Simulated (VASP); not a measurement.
# NaWO3 (P4/mmm) in VASP: a series of runs

The runs below take NaWO3 through single point, with r2SCAN.

Everything below comes from runs of VASP 6.6.1. Logs are shortened: lines on timing, memory, paths and dates and some standing lists are left out, and cuts for length are marked.

### 1 The cell of the first run

Symmetry: P4/mmm, No. 123, tetragonal system. The conventional cell has a = 3.542 Å, b = 3.542 Å, c = 3.850 Å, α = 90.00°, β = 90.00°, γ = 90.00°. Na (site symmetry 4/mmm) has 12 O at 2.50 to 2.62 Å and 8 W at 3.16 Å within 3.3 Å. Within 2.4 Å of W (site symmetry 4/mmm) lie 6 O at 1.77 to 1.93 Å. O (site symmetry 4/mmm) has 2 W at 1.93 Å and 4 Na at 2.50 Å and 8 O at 2.62 Å within 2.7 Å. O (site symmetry mmm) has 2 W at 1.77 Å within 2.4 Å.

### 2 Single point, r2SCAN (strain -0.080 along x and y, +0.000 along z)

POSCAR reads:

```
NaWO3
1.0
    3.5420000000      0.0000000000      0.0000000000
    0.0000000000      3.5420000000      0.0000000000
    0.0000000000      0.0000000000      3.8500000000
Na W O
1 1 3
Direct
    0.0000000000      0.0000000000      0.0000000000
    0.5000000000      0.5000000000      0.5000000000
    0.5000000000      0.5000000000      0.0000000000
    0.0000000000      0.5000000000      0.5000000000
    0.5000000000      0.0000000000      0.5000000000
```

INCAR.step1 reads:

```
SYSTEM = NaWO3
PREC     = Accurate       ! precision mode
ENCUT    = 520            ! plane-wave cutoff, eV
ISMEAR   = 0              ! smearing method
SIGMA    = 0.15           ! smearing width, eV
LREAL    = .False.        ! projectors in reciprocal space
LASPH    = .True.         ! aspherical terms in the spheres
NELM     = 60             ! most SCF steps
NBANDS   = 28             ! bands
GGA      = PE             ! functional
ALGO     = Normal         ! electronic algorithm
EDIFF    = 1E-4           ! SCF threshold, eV
LWAVE    = .True.         ! write WAVECAR
LCHARG   = .False.        ! write CHGCAR
```

INCAR.step2 reads:

```
SYSTEM = NaWO3
PREC     = Accurate       ! precision mode
ENCUT    = 520            ! plane-wave cutoff, eV
EDIFF    = 1E-6           ! SCF threshold, eV
ISMEAR   = 0              ! smearing method
SIGMA    = 0.15           ! smearing width, eV
LREAL    = .False.        ! projectors in reciprocal space
LASPH    = .True.         ! aspherical terms in the spheres
NELM     = 60             ! most SCF steps
ALGO     = Normal         ! electronic algorithm
ISIF     = 2              ! what is computed and relaxed
LWAVE    = .False.        ! write WAVECAR
LCHARG   = .False.        ! write CHGCAR
METAGGA  = R2SCAN         ! meta-GGA
LMIXTAU  = .True.       
NBANDS   = 28             ! bands
ISTART   = 1
```

KPOINTS reads:

```
Automatic mesh
0
Gamma
  12 12 12
  0 0 0
```

Potentials or basis: VASP PAW PBE potentials, release 64 (Na_pv, W_sv, O).

Run with:

```bash
$ cat potpaw_PBE.64/Na_pv/POTCAR potpaw_PBE.64/W_sv/POTCAR potpaw_PBE.64/O/POTCAR > POTCAR
$ cp INCAR.step1 INCAR
$ mpirun -np 1 vasp_std > vasp.out
$ cp INCAR.step2 INCAR
$ mpirun -np 1 vasp_std > vasp.out
```

OUTCAR:

```text
SYSTEM = NaWO3
   PREC = Accurate
   ENCUT = 520
   EDIFF = 1E-6
   ISMEAR = 0
   LREAL = .False.
   LASPH = .True.
   NELM = 60
   ISIF = 2
   METAGGA = R2SCAN
   ISTART = 1

 ion  position               nearest neighbor table
   1  0.000  0.000  0.000-
   2  0.500  0.500  0.500-   4 1.77   5 1.77   5 1.77   4 1.77   3 1.93   3 1.93
   3  0.500  0.500  0.000-   2 1.93   2 1.93
   4  0.000  0.500  0.500-   2 1.77   2 1.77
   5  0.500  0.000  0.500-   2 1.77   2 1.77

  LATTYP: Found a simple tetragonal cell.
 ALAT       =     3.5420000000
 C/A-ratio  =     1.0869565217

  Lattice vectors:

 A1 = (   3.5420000000,   0.0000000000,   0.0000000000)
 A2 = (   0.0000000000,   3.5420000000,   0.0000000000)
 A3 = (   0.0000000000,   0.0000000000,   3.8500000000)

Analysis of symmetry for initial positions (statically):
=====================================================================
 Subroutine PRICEL returns:
 Original cell was already a primitive cell.

 Routine SETGRP: Setting up the symmetry group for a
 simple tetragonal supercell.

 Subroutine GETGRP returns: Found 16 space group operations
 (whereof 16 operations were pure point group operations)
 out of a pool of 16 trial point group operations.

The static configuration has the point symmetry D_4h.

Analysis of symmetry for dynamics (positions and initial velocities):
=====================================================================
 Subroutine PRICEL returns:
 Original cell was already a primitive cell.

 Routine SETGRP: Setting up the symmetry group for a
 simple tetragonal supercell.

 Subroutine GETGRP returns: Found 16 space group operations
 (whereof 16 operations were pure point group operations)
 out of a pool of 16 trial point group operations.

The dynamic configuration has the point symmetry D_4h.

 Subroutine INISYM returns: Found 16 space group operations
 (whereof 16 operations are pure point group operations),
 and found     1 'primitive' translations

----------------------------------------------------------------------------------------

                                     Primitive cell

  volume of cell :      48.3012

  direct lattice vectors                    reciprocal lattice vectors
     3.542000000  0.000000000  0.000000000     0.282326369  0.000000000  0.000000000
     0.000000000  3.542000000  0.000000000     0.000000000  0.282326369  0.000000000
     0.000000000  0.000000000  3.850000000     0.000000000  0.000000000  0.259740260

  length of vectors
     3.542000000  3.542000000  3.850000000     0.282326369  0.282326369  0.259740260

  position of ions in fractional coordinates (direct lattice)
     0.000000000  0.000000000  0.000000000
     0.500000000  0.500000000  0.500000000
     0.500000000  0.500000000  0.000000000
     0.000000000  0.500000000  0.500000000
     0.500000000  0.000000000  0.500000000

  ion indices of the primitive-cell ions
   primitive index   ion index
                 1           1
                 2           2
                 3           3
                 4           4
                 5           5

----------------------------------------------------------------------------------------

 KPOINTS: Automatic mesh

Automatic generation of k-mesh.
 Grid dimensions read from file:
 generate k-points for:   12   12   12

 Generating k-lattice:

  Cartesian coordinates                     Fractional coordinates (reciprocal lattice)
     0.023527197  0.000000000  0.000000000     0.083333333  0.000000000  0.000000000
     0.000000000  0.023527197  0.000000000     0.000000000  0.083333333  0.000000000
     0.000000000  0.000000000  0.021645022     0.000000000  0.000000000  0.083333333

  Length of vectors
     0.023527197  0.023527197  0.021645022

  Shift w.r.t. Gamma in fractional coordinates (k-lattice)
     0.000000000  0.000000000  0.000000000

 Subroutine IBZKPT returns following result:
 ===========================================

 Found    196 irreducible k-points:

 Following reciprocal coordinates:
            Coordinates               Weight
  0.000000  0.000000  0.000000      1.000000
  0.083333  0.000000  0.000000      4.000000
  0.166667  0.000000  0.000000      4.000000
  0.250000  0.000000  0.000000      4.000000
  0.333333  0.000000  0.000000      4.000000
  0.416667  0.000000  0.000000      4.000000
[... 16 lines left out ...]
  0.333333  0.333333  0.000000      4.000000
  0.416667  0.333333  0.000000      8.000000
 [... further k-points ...]
   k-points           NKPTS =    196   k-points in BZ     NKDIM =    196   number of bands    NBANDS=     28
   number of dos      NEDOS =    301   number of ions     NIONS =      5
   total plane-waves  NPLWV =  23520
   dimension x,y,z NGX =    28 NGY =   28 NGZ =   30
   dimension x,y,z NGXF=    56 NGYF=   56 NGZF=   60
   ions per type =               1   1   3
   NGX,Y,Z   is equivalent  to a cutoff of  13.14, 13.14, 12.95 a.u.
   NGXF,Y,Z  is equivalent  to a cutoff of  26.28, 26.28, 25.91 a.u.
 SYSTEM =  NaWO3
   PREC   = accura    normal or accurate (medium, high low for compatibility)
   ISTART =      1    job   : 0-new  1-cont  2-samecut
   ICHARG =      0    charge: 1-file 2-atom 10-const
   ISPIN  =      1    spin polarized calculation?
   LNONCOLLINEAR =      F non collinear calculations
   LSORBIT =      F    spin-orbit coupling
   LASPH  =      T    aspherical Exc in radial PAW
   ENCUT  =  520.0 eV  38.22 Ry    6.18 a.u.   6.59  6.59  7.16*2*pi/ulx,y,z
   NELM   =     60;   NELMIN=  2; NELMDL=  0     # of ELM steps
   EDIFF  = 0.1E-05   stopping-criterion for ELM
   LREAL  =      F    real-space projection
   EDIFFG = 0.1E-04   stopping-criterion for IOM
   NSW    =      0    number of steps for IOM
   IBRION =     -1    ionic relax: 0-MD 1-quasi-New 2-CG
   NFREE  =      0    steps in history (QN), initial steepest desc. (CG)
   ISIF   =      2    stress and relaxation
   ISYM   =      2    0-nonsym 1-usesym 2-fastsym
   POTIM  = 0.5000    time-step for ionic-motion
   TEBEG  =    0.0;   TEEND  =   0.0 temperature during run
   PSTRESS=    0.0 pullay stress
   NELECT =      39.0000    total number of electrons
   NUPDOWN=      -1.0000    fix difference up-down
   EMIN   =  10.00;   EMAX   =-10.00  energy-range for DOS
   EFERMI =   0.00;   METHOD = LEGACY
   ISMEAR =     0;   SIGMA  =   0.15  broadening in eV -4-tet -1-fermi 0-gaus
   EFERMI_NEDOS =   21; number of points for ismear=-14 and -15
   IALGO  =     38    algorithm
   IMIX   =      4    mixing-type and parameters
     AMIX     =   0.40;   BMIX     =  1.00
     AMIX_MAG =   1.60;   BMIX_MAG =  1.00
  volume/ion in A,a.u.               =       9.66        65.19
  Fermi-wavevector in a.u.,A,eV,Ry     =   1.524440  2.880774 31.618827  2.323918
  Thomas-Fermi vector in A             =   2.632747
   LORBIT       =      0    0 simple, 1 ext, 2 COOP (PROOUT), +10 PAW based schemes
   METAGGA = R2SCAN    functional components
   LHFCALC =     F    Hartree Fock is set to
   AEXX    =    0.0000 exact exchange contribution
   IVDW    =     0    specifies the selected vdW correction
   LEPSILON=     F    determine dielectric tensor
   LRPA    =     F    only Hartree local field effects (RPA)
 non-spin polarized calculation
 Gauss-broadening in eV      SIGMA  =   0.15
  energy-cutoff  :      520.00
  volume of cell :       48.30
 maximum number of plane-waves:      1328
 NGX is ok and might be reduce to    28
   NGX = 13   NGY = 13   NGZ = 15

 number of electron      39.0000012 magnetization

 Free energy of the ion-electron system (eV)
  ---------------------------------------------------
  ext. energy  EPLUGINS =         0.00000000
  ---------------------------------------------------
  free energy    TOTEN  =       -81.78902564 eV

  energy without entropy =      -81.77953505  energy(sigma->0) =      -81.78428034

 E-fermi :   8.5296     XC(G=0): -12.6531

 val. band max:        8.5175006220   @ k =   0.0833   0.0833   0.2500
 cond. band min:       8.5442162015   @ k =   0.0833   0.0000   0.2500
 fundamental gap:      0.0267155795
 Fermi energy:         8.5295712612

 k-point     1 :       0.0000    0.0000    0.0000
  band No.  band energies     occupation
      1     -69.5710      2.00000
      2     -33.6508      2.00000
      3     -33.6508      2.00000
      4     -33.2914      2.00000
      5     -17.9343      2.00000
      6     -17.8864      2.00000
[... 20 lines left out ...]
     27      17.2884      0.00000
     28      21.5202      0.00000

 k-point     2 :       0.0833    0.0000    0.0000
  band No.  band energies     occupation
      1     -69.5708      2.00000
      2     -33.6694      2.00000
      3     -33.6499      2.00000
      4     -33.2905      2.00000
      5     -17.9340      2.00000
      6     -17.8949      2.00000
[... 20 lines left out ...]
     27      17.4230      0.00000
     28      21.4499      0.00000

 k-point     3 :       0.1667    0.0000    0.0000
  band No.  band energies     occupation
      1     -69.5703      2.00000
      2     -33.7196      2.00000
      3     -33.6476      2.00000
      4     -33.2880      2.00000
      5     -17.9334      2.00000
      6     -17.9175      2.00000
[... 20 lines left out ...]
     27      17.8567      0.00000
     28      21.2724      0.00000

 k-point     4 :       0.2500    0.0000    0.0000
  band No.  band energies     occupation
      1     -69.5695      2.00000
      2     -33.7870      2.00000
      3     -33.6444      2.00000
      4     -33.2846      2.00000
      5     -17.9472      2.00000
      6     -17.9325      2.00000
[... 578 lines left out ...]
     27      19.2984      0.00000
     28      20.7704      0.00000

 k-point    23 :       0.3333    0.3333    0.0000
  band No.  band energies     occupation
      1     -69.5665      2.00000
      2     -33.8434      2.00000
      3     -33.8422      2.00000
      4     -33.2712      2.00000
      5     -17.9402      2.00000
      6     -17.9271      2.00000
[... 20 lines left out ...]
     27      18.6752      0.00000
     28      21.1364      0.00000

 k-point    24 :       0.4167    0.3333    0.0000
  band No.  band energies     occupation
      1     -69.5659      2.00000
      2     -33.8903      2.00000
      3     -33.8402      2.00000
      4     -33.2688      2.00000
      5     -17.9434      2.00000
      6     -17.9261      2.00000
[... 20 lines left out ...]
     27      18.5201      0.00000
     28      21.8205      0.00000

 [... further k-points ...]
[... 5 lines left out ...]
  --------------------------------------------------------------------------------------
  -------------------------------------------------------------------------------------
  Total       28.8899978     28.8899978      8.5296115      0.0000000      0.0000000      0.0000000
  in kB      958.2972630    958.2972630    282.9319494      0.0000000      0.0000000      0.0000000
  external PRESSURE =     733.1754918 kB  Pullay stress =       0.0000000 kB

 VOLUME and BASIS-vectors are now :
 -----------------------------------------------------------------------------
  energy-cutoff  :      520.00
  volume of cell :       48.30
      direct lattice vectors                 reciprocal lattice vectors
     3.542000000  0.000000000  0.000000000     0.282326369  0.000000000  0.000000000
     0.000000000  3.542000000  0.000000000     0.000000000  0.282326369  0.000000000
     0.000000000  0.000000000  3.850000000     0.000000000  0.000000000  0.259740260

 POSITION                                       TOTAL-FORCE (eV/Angst)
 -----------------------------------------------------------------------------------
      0.00000      0.00000      0.00000         0.000000      0.000000      0.000000
      1.77100      1.77100      1.92500         0.000000      0.000000      0.000000
      1.77100      1.77100      0.00000         0.000000      0.000000      0.000000
      0.00000      1.77100      1.92500         0.000000      0.000000      0.000000
      1.77100      0.00000      1.92500         0.000000      0.000000      0.000000
 -----------------------------------------------------------------------------------
    total drift:                                0.000000      0.000000      0.000000

  FREE ENERGIE OF THE ION-ELECTRON SYSTEM (eV)
  ---------------------------------------------------
  free  energy   TOTEN  =       -81.7890256385 eV

  energy  without entropy=      -81.7795350453  energy(sigma->0) =      -81.78428034
```

It took 23 min on 1 thread of Intel Xeon 8259CL, shared host; peak memory 0.35 GiB.

What came out:

- Free energy: -81.7890 eV
- Pressure: 73.3 GPa
- Band gap on the k mesh: zero (an odd number of electrons rules out a gap without spin polarisation)

Levels at points of the mesh, in eV from the Fermi level:
```tsv
k point	band 16	band 17	band 18	band 19	band 20	band 21	band 22	band 23
(0.00, 0.00, 0.00)	-5.33	-4.80	-4.61	-4.61	-1.87	-1.87	-1.83	2.60
(0.50, 0.00, 0.00)	-6.04	-5.98	-4.98	-4.68	-1.70	2.79	2.85	3.99
(0.50, 0.50, 0.00)	-6.08	-6.08	-5.61	-4.05	2.93	2.93	4.81	5.11
(0.00, 0.00, 0.50)	-6.74	-6.27	-4.85	-4.85	-1.75	1.35	1.35	5.94
(0.50, 0.00, 0.50)	-6.88	-6.74	-5.29	-4.07	1.43	2.83	3.97	7.52
(0.50, 0.50, 0.50)	-9.91	-4.03	-4.01	-4.01	4.05	4.05	4.87	5.23
```

Caveat: the cell differs from its parent crystal (strain -0.080 along x and y, +0.000 along z); the stress differs along the axes, from 28 to 96 GPa; the PAW data sets were made with another functional, which shifts forces and pressure a little; spin-orbit coupling is left out, which moves the levels of the heavy elements; an odd number of electrons without spin polarisation forces a metal; a magnetic or distorted state may lie lower.

(Continued in part 2 of 2.)

The gap in the log of VASP goes by the Fermi energy; the results here count the filled bands.